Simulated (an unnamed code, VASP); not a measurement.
# ZnS in two plane-wave programs, part 2 of 2

One calculation is typed for both programs; each brings its own data sets. How far apart do they land? The cell is taken from a series of runs on this material, whose earlier steps may have relaxed, scaled, displaced or heated it; both programs get it as it stands.

VASP 6.6.1 and the unnamed code.

So far: The structure; VASP: zone-centre phonons, PBE.

**3. The unnamed code: zone-centre phonons, PBE**

Level of this step: the unnamed code beside VASP: Kohn-Sham DFT, plane waves, PBE (unnamed code).

The unnamed code runs on its PAW soft_1 files.

The same cell, functional and mesh now go to the unnamed code, which takes its cutoff from its data sets.

File input.yaml:

```yaml
crystal:
  lattice:
    - [0.0, 2.7119402426, 2.7490491639]
    - [2.7119402426, 0.0, 2.7490491639]
    - [2.7119402426, 2.7119402426, 0.0]
  atoms:
    - { symbol: S, position: [0.0, 0.0, 0.0] }
    - { symbol: Zn, position: [0.75, 0.75, 0.75] }
kpoints:
  mp_grid: { grid: [12, 12, 12] }
hamiltonian:
  xc: pbe
  pseudopotentials: { kind: paw, paw: { folder: soft_1 } }
scf:
  occupations: { method: fixed }
output:
  eigenvalues: true
phonons:
  method: dfpt
  dielectric: true
  rigid_motions: translations
```

Run with:

```sh
$ dft run input.yaml --threads 4 --pin off --max-ram 10240MiB --backend cpu --events-out ev --progress --plain --runs-dir out
```

Numbers of over 12 decimals in the logs are rounded to 6 here.

Output:

```text
Engine: dft, x86_64-unknown-linux-gnu
Pseudopotentials: kind: paw
Pseudopotential: S, paw, valence charge 6, recommended cutoff 420 eV (normal), soft_1/S.paw
Pseudopotential: Zn, paw, valence charge 12, recommended cutoff 420 eV (normal), soft_1/Zn.paw
Functional definition: PBE
  parameter kappa = 0.804
  parameter beta = 0.066725
  exchange = pbe_x(kappa = kappa, mu = beta*pi^2/3)
  correlation = pbe_c(beta = beta)
Crystal: 2 atoms, lattice volume = 40.436 Å³
Basis set: ecut = 420 eV, 773 PW (Γ), exchange–correlation on 54×54×54 points (8 copies of the dense FFT grid, shifted against one another)
Bands: 13, of which v1, the nominal top of the filled ones, is band 9 counted from 1 (8 counted from 0)
Symmetry: 8 space group operations
k-points: 868 of 1728 (irreducible under 1 space group operation, time reversal used)
Non-local potential: S, projectors of the file, l = 0: 2, l = 1: 2, l = 2: 1
Non-local potential: Zn, projectors of the file, l = 0: 2, l = 1: 2, l = 2: 3, l = 3: 1
PAW form: soft (Blöchl's): semilocal exchange-correlation on the pseudo side does not see the compensation charge
PAW one-centre angular grid: S, 110 points (default); XC on 64 Gauss nodes
PAW one-centre angular grid: Zn, 590 points (default); XC on 64 Gauss nodes
Initial density: superposition of atomic densities (chi_scale 0.1, normalization cell, long waves kept (reshape's long-wave potential 0.00 eV rms))
Initial wavefunctions: pseudopotential atomic-orbital guess
Functional: x = pbe(κ = 0.804, μ = 0.219515), c = pbe(β = 0.066725)
SCF iter   1: F=—  HF=-4222.828867 eV  |F-HF|=—  |Δ(HF+E_count)|=         —  Δρ=4.12e-2  dr2=4.13e-1  ethr=3.10e-3  ⟨swp⟩=5.1  Hψ=67350  notcnv=0  defer=1674
preconditioner: auto → none  [insulator: Δε(μ)=2.182 eV  Ē_g=12.443 eV  n_scr=14 (ndim 8)  ℏωp=24.8 eV  f_vac=0.000  ε∞_Penn≈5.0]
SCF iter   2: F=—  HF=-4222.747024 eV  |F-HF|=—  |Δ(HF+E_count)|=   8.18e-2  Δρ=1.42e-2  dr2=4.60e-2  ethr=2.29e-3  ⟨swp⟩=2.0  Hψ=26957  notcnv=0  defer=1686
SCF iter   3: F=—  HF=-4222.738741 eV  |F-HF|=—  |Δ(HF+E_count)|=   8.28e-3  Δρ=1.03e-2  dr2=2.11e-2  ethr=2.55e-4  ⟨swp⟩=2.0  Hψ=20010  notcnv=0  defer=1722
SCF iter   4: F=—  HF=-4222.735475 eV  |F-HF|=—  |Δ(HF+E_count)|=   3.27e-3  Δρ=2.39e-3  dr2=1.71e-3  ethr=1.17e-4  ⟨swp⟩=2.0  Hψ=26878  notcnv=0  defer=1734
SCF iter   5: F=—  HF=-4222.735404 eV  |F-HF|=—  |Δ(HF+E_count)|=   7.14e-5  Δρ=6.22e-4  dr2=8.86e-5  ethr=9.52e-6  ⟨swp⟩=2.2  Hψ=18906  notcnv=0  defer=1734
SCF iter   6: F=—  HF=-4222.735442 eV  |F-HF|=—  |Δ(HF+E_count)|=   3.87e-5  Δρ=9.06e-5  dr2=1.54e-6  ethr=4.92e-7  ⟨swp⟩=2.7  Hψ=19704  notcnv=0  defer=1039
SCF iter   7: F=—  HF=-4222.735443 eV  |F-HF|=—  |Δ(HF+E_count)|=   5.43e-7  Δρ=1.08e-5  dr2=3.32e-8  ethr=8.57e-9  ⟨swp⟩=2.0  Hψ=17667  notcnv=0
SCF iter   8: F=—  HF=-4222.735443 eV  |F-HF|=—  |Δ(HF+E_count)|=   8.52e-9  Δρ=8.82e-7  dr2=2.78e-10  ethr=1.85e-10  ⟨swp⟩=2.0  Hψ=18365  notcnv=0
SCF iter   9: F=-4222.735443 eV  HF=-4222.735443 eV  |F-HF|=4.18e-11  |Δ(HF+E_count)|=  1.24e-10  Δρ=3.06e-7  dr2=1.62e-11  ethr=1.00e-12  ⟨swp⟩=9.1  Hψ=84803  notcnv=0
SCF 1 converged in 9 iterations: F = -4222.735443 eV  dr2 = 1.62e-11
  greatest PAW one-centre occupation: 0.984 electrons in one spin orbital (limit 2), on the Zn atom at site 1 (counted from 0), in its partial waves of l = 2
NSCF: frozen V_eff on 3 k-points
DFPT response loops at Γ: preconditioner auto → none (the input reference at scf.mixing.eps_inf says where Resta's filter doesn't serve); β = 0.50; Broyden in place of MSR1
── the response to a field inside a basis, on 12×12×12 k-points: an SCF that follows is theirs, and a resumed run solves both again ──
Bands: 10, of which v1, the nominal top of the filled ones, is band 9 counted from 1 (8 counted from 0)
k-points: 468 of 1728 (irreducible under 2 space group operations, time reversal used)
Initial density: handed on by an earlier stage of this run
Initial wavefunctions: pseudopotential atomic-orbital guess (no wavefunctions were taken with the density)
Eigensolver: Dense (468 Hₖ)
SCF iter   1: F=—  HF=-4222.735923 eV  |F-HF|=—  |Δ(HF+E_count)|=         —  Δρ=3.57e-4  dr2=1.87e-5  ethr=1.00e-1
preconditioner: auto → none  [insulator: Δε(μ)=2.144 eV  Ē_g=9.754 eV  n_scr=14 (ndim 8)  ℏωp=24.8 eV  f_vac=0.027  ε∞_Penn≈7.5]
SCF iter   2: F=—  HF=-4222.735918 eV  |F-HF|=—  |Δ(HF+E_count)|=   4.27e-6  Δρ=4.00e-4  dr2=2.78e-5  ethr=1.04e-7
SCF iter   3: F=—  HF=-4222.735934 eV  |F-HF|=—  |Δ(HF+E_count)|=   1.51e-5  Δρ=3.69e-4  dr2=3.24e-5  ethr=1.04e-7
SCF iter   4: F=-4222.735918 eV  HF=-4222.735918 eV  |F-HF|=1.77e-8  |Δ(HF+E_count)|=   1.60e-5  Δρ=1.68e-5  dr2=5.79e-8  ethr=1.04e-7
SCF 1 converged in 4 iterations: F = -4222.735918 eV  dr2 = 5.79e-8
  greatest PAW one-centre occupation: 0.983 electrons in one spin orbital (limit 2), on the Zn atom at site 1 (counted from 0), in its partial waves of l = 2
DFPT response loops at Γ: mixed as the last ones told, above
SCF converged after 9 iterations
Free energy (F): -4222.735443 eV
Harris-Foulkes:  -4222.735443 eV  (|F-HF|=4.18e-11)
Internal energy: -4222.735443 eV  (E = F + TS)
E sigma→0 (E₀):  -4222.735443 eV
Fermi energy:    5.471586 eV
--- Per-component energies (eV) ---
  E_band       = 0.567162
  E_kinetic    = 252.510645
  E_local      = -2283.313725  (includes V_loc(G=0)·N_el)
  E_nonlocal   = 854.892128
  E_hartree    = 869.958388
  E_xc         = -167.061477
  E_vxc        = -133.336812  (∫ρ·V_xc dr)
  E_paw        = -2506.552197  (= ΣΔE_a)
  E_vpaw       = -430.101376  (= ΣTr[D̂ρ^β])
  E_aug_tail   = -0.000262  (compensation charges beyond the density's cutoff)
  E_ewald      = -1243.168944
  E_smearing   = -0.000000  (= −TS)
  E_closure    = 0.000000  (closes the sum)
  Σ components = -4222.735443   (vs F -4222.735443, Δ=0.00e0)
--- Band table (eV; the first three rows and the last of 868) ---
  k-point 0: bands = [... 5 lower, -0.3163, 5.4233, 5.4716, 5.4716, 7.4545, 11.8424, 11.8426, 11.8426]
  k-point 1: bands = [... 5 lower, -0.3175, 4.8722, 5.3729, 5.4076, 7.9237, 11.7601, 11.9592, 11.9613]
  k-point 2: bands = [... 5 lower, -0.3189, 3.8003, 5.1983, 5.2419, 8.5728, 11.7900, 12.2235, 12.2395]
  k-point 867: bands = [... 5 lower, -0.1234, 0.3231, 4.5872, 4.6600, 8.7061, 12.3146, 12.4252, 14.2265]
--- Phonons (Γ-DFPT): 4 representative perturbations + reference, on 868 of 1728 k-points (Σ response iterations 12) ---
  k mesh reduced under 1 symmetry operation, with k and −k counted as one. Each operation leaves every solved perturbation unchanged. A smaller set is not considered because the run solves the response to a homogeneous field
  ASR residual: 2.523e-4 → 0.000e0 eV/Å²; symmetrization residual: 6.636e-6 eV/Å²
  ASR residual per site (eV/Å²): 5.21e-5 2.52e-4
  Γ frequencies (cm⁻¹): 0.00 0.00 0.00 258.37 258.37 259.73
  ε∞ (high-frequency dielectric tensor):
        5.921676     0.000000     0.000000
        0.000000     5.921676     0.000000
        0.000000     0.000000     5.975129
  ε⁰ (static dielectric tensor: ions relaxed, cell fixed):
        9.343493     0.000000    -0.000000
        0.000000     9.343493     0.000000
       -0.000000     0.000000     9.483023
  ε⁰ − ε∞ (ionic part):
        3.421817     0.000000    -0.000000
        0.000000     3.421817     0.000000
       -0.000000     0.000000     3.507895
  softest optical mode at Γ: 258.37 cm⁻¹; the repairs (sum rule, projections) moved no ω² at Γ by more than (1.18 cm⁻¹)²
  Born effective charges Z* (e; rows j = field, columns β = displacement):
    site 0:
        -2.00950    0.00000    0.00000
         0.00000   -2.00950   -0.00000
         0.00000   -0.00000   -2.04531
    site 1:
         2.00950    0.00000   -0.00000
         0.00000    2.00950    0.00000
         0.00000    0.00000    2.04531
  Z* charge neutrality: 2.964e-4 e pre-enforcement
  solved inside a basis spanned on kpoints, on 12×12×12 k-points, its susceptibility summed on 16×16×16: ε∞ is read to err by 1.5e-2, Z* by 1.3e-2 e (field_mesh: kpoints solves on kpoints); Z* is corrected for what the basis lacks
  optical modes at Γ without the LO–TO term, one row a degenerate level:
      ω (cm⁻¹)  modes    IR ((D/Å)²/amu)
        258.37      2             8.6616
        259.73      1             4.4865
  optical modes at Γ + LO–TO along q̂ = [1.0000, 0.0000, 0.0000]:
      ω (cm⁻¹)  modes    IR ((D/Å)²/amu)
        258.37      1             4.3308
        259.73      1             4.4865
        324.55      1             4.3308
  optical modes at Γ + LO–TO along q̂ = [0.0000, 1.0000, 0.0000]:
      ω (cm⁻¹)  modes    IR ((D/Å)²/amu)
        258.37      1             4.3308
        259.73      1             4.4865
        324.55      1             4.3308
  optical modes at Γ + LO–TO along q̂ = [0.0000, 0.0000, 1.0000]:
      ω (cm⁻¹)  modes    IR ((D/Å)²/amu)
        258.37      2             8.6616
        327.21      1             4.4865
```

The job ended after 2 min (4 threads of Intel Xeon Platinum 8259CL at 2.50GHz (Skylake/Cascade Lake), shared host; peak memory 1.9 GiB).

Reading the cycles: dr2 is the Hartree energy of the density residual (eV), the measure of convergence; HF is the Harris–Foulkes estimate of the energy, which meets the free energy F at convergence.

**4. Differences**

Known differences besides the potentials themselves: fixed occupations in the unnamed code, narrow Gaussian smearing in VASP; VASP's response is taken on the typed mesh, the unnamed code refines its own for the field response alone; the cutoff is 420 eV in the unnamed code and 500 eV in VASP. Total energies have different zeros and are not compared.

The two programs side by side:

```tsv
quantity	unnamed code	VASP	difference
ε∞ xx	5.92	5.91	+0.11 %
ε∞ yy	5.92	5.91	+0.11 %
ε∞ zz	5.98	5.97	+0.14 %
Born charge of S1 (mean of the diagonal) (e)	-2.02	-2.04	+0.02
Born charge of Zn2 (mean of the diagonal) (e)	2.02	2.04	-0.02
optical mode 1 to 2 (cm⁻¹)	258.4	258.7	-0.14 %
optical mode 3 (cm⁻¹)	259.7	260.4	-0.25 %
```

Modes are paired by rising frequency, not by their patterns, so a pair may set unlike modes beside each other; they are those without the splitting of longitudinal modes.

**5. Outcome**

| Item | Value |
| --- | --- |
| r.m.s. difference of the optical zone-centre modes, each program's sorted by frequency (zone-centre phonons, PBE) | 0.47 cm⁻¹ |

The r.m.s. difference of the optical zone-centre modes, each program's sorted by frequency is 0.47 cm⁻¹ (zone-centre phonons, PBE). How closely two codes agree says nothing of how well the functional describes the real material.

[Lines on the potential files, build, host, timing and source positions are cut from VASP's logs without a mark.]

[Logs are printed without paths, hosts, clocks, repeated set-up lines and the standing remarks that a program may print on its own settings, such as how far it seeks lower states.]

[Hosts, paths, dates, database ids (printed as entryN), source tags and the programs' standing remarks are cut or masked in the printed files.]

[VASP runs that did not converge can be left out without a line of their own.]
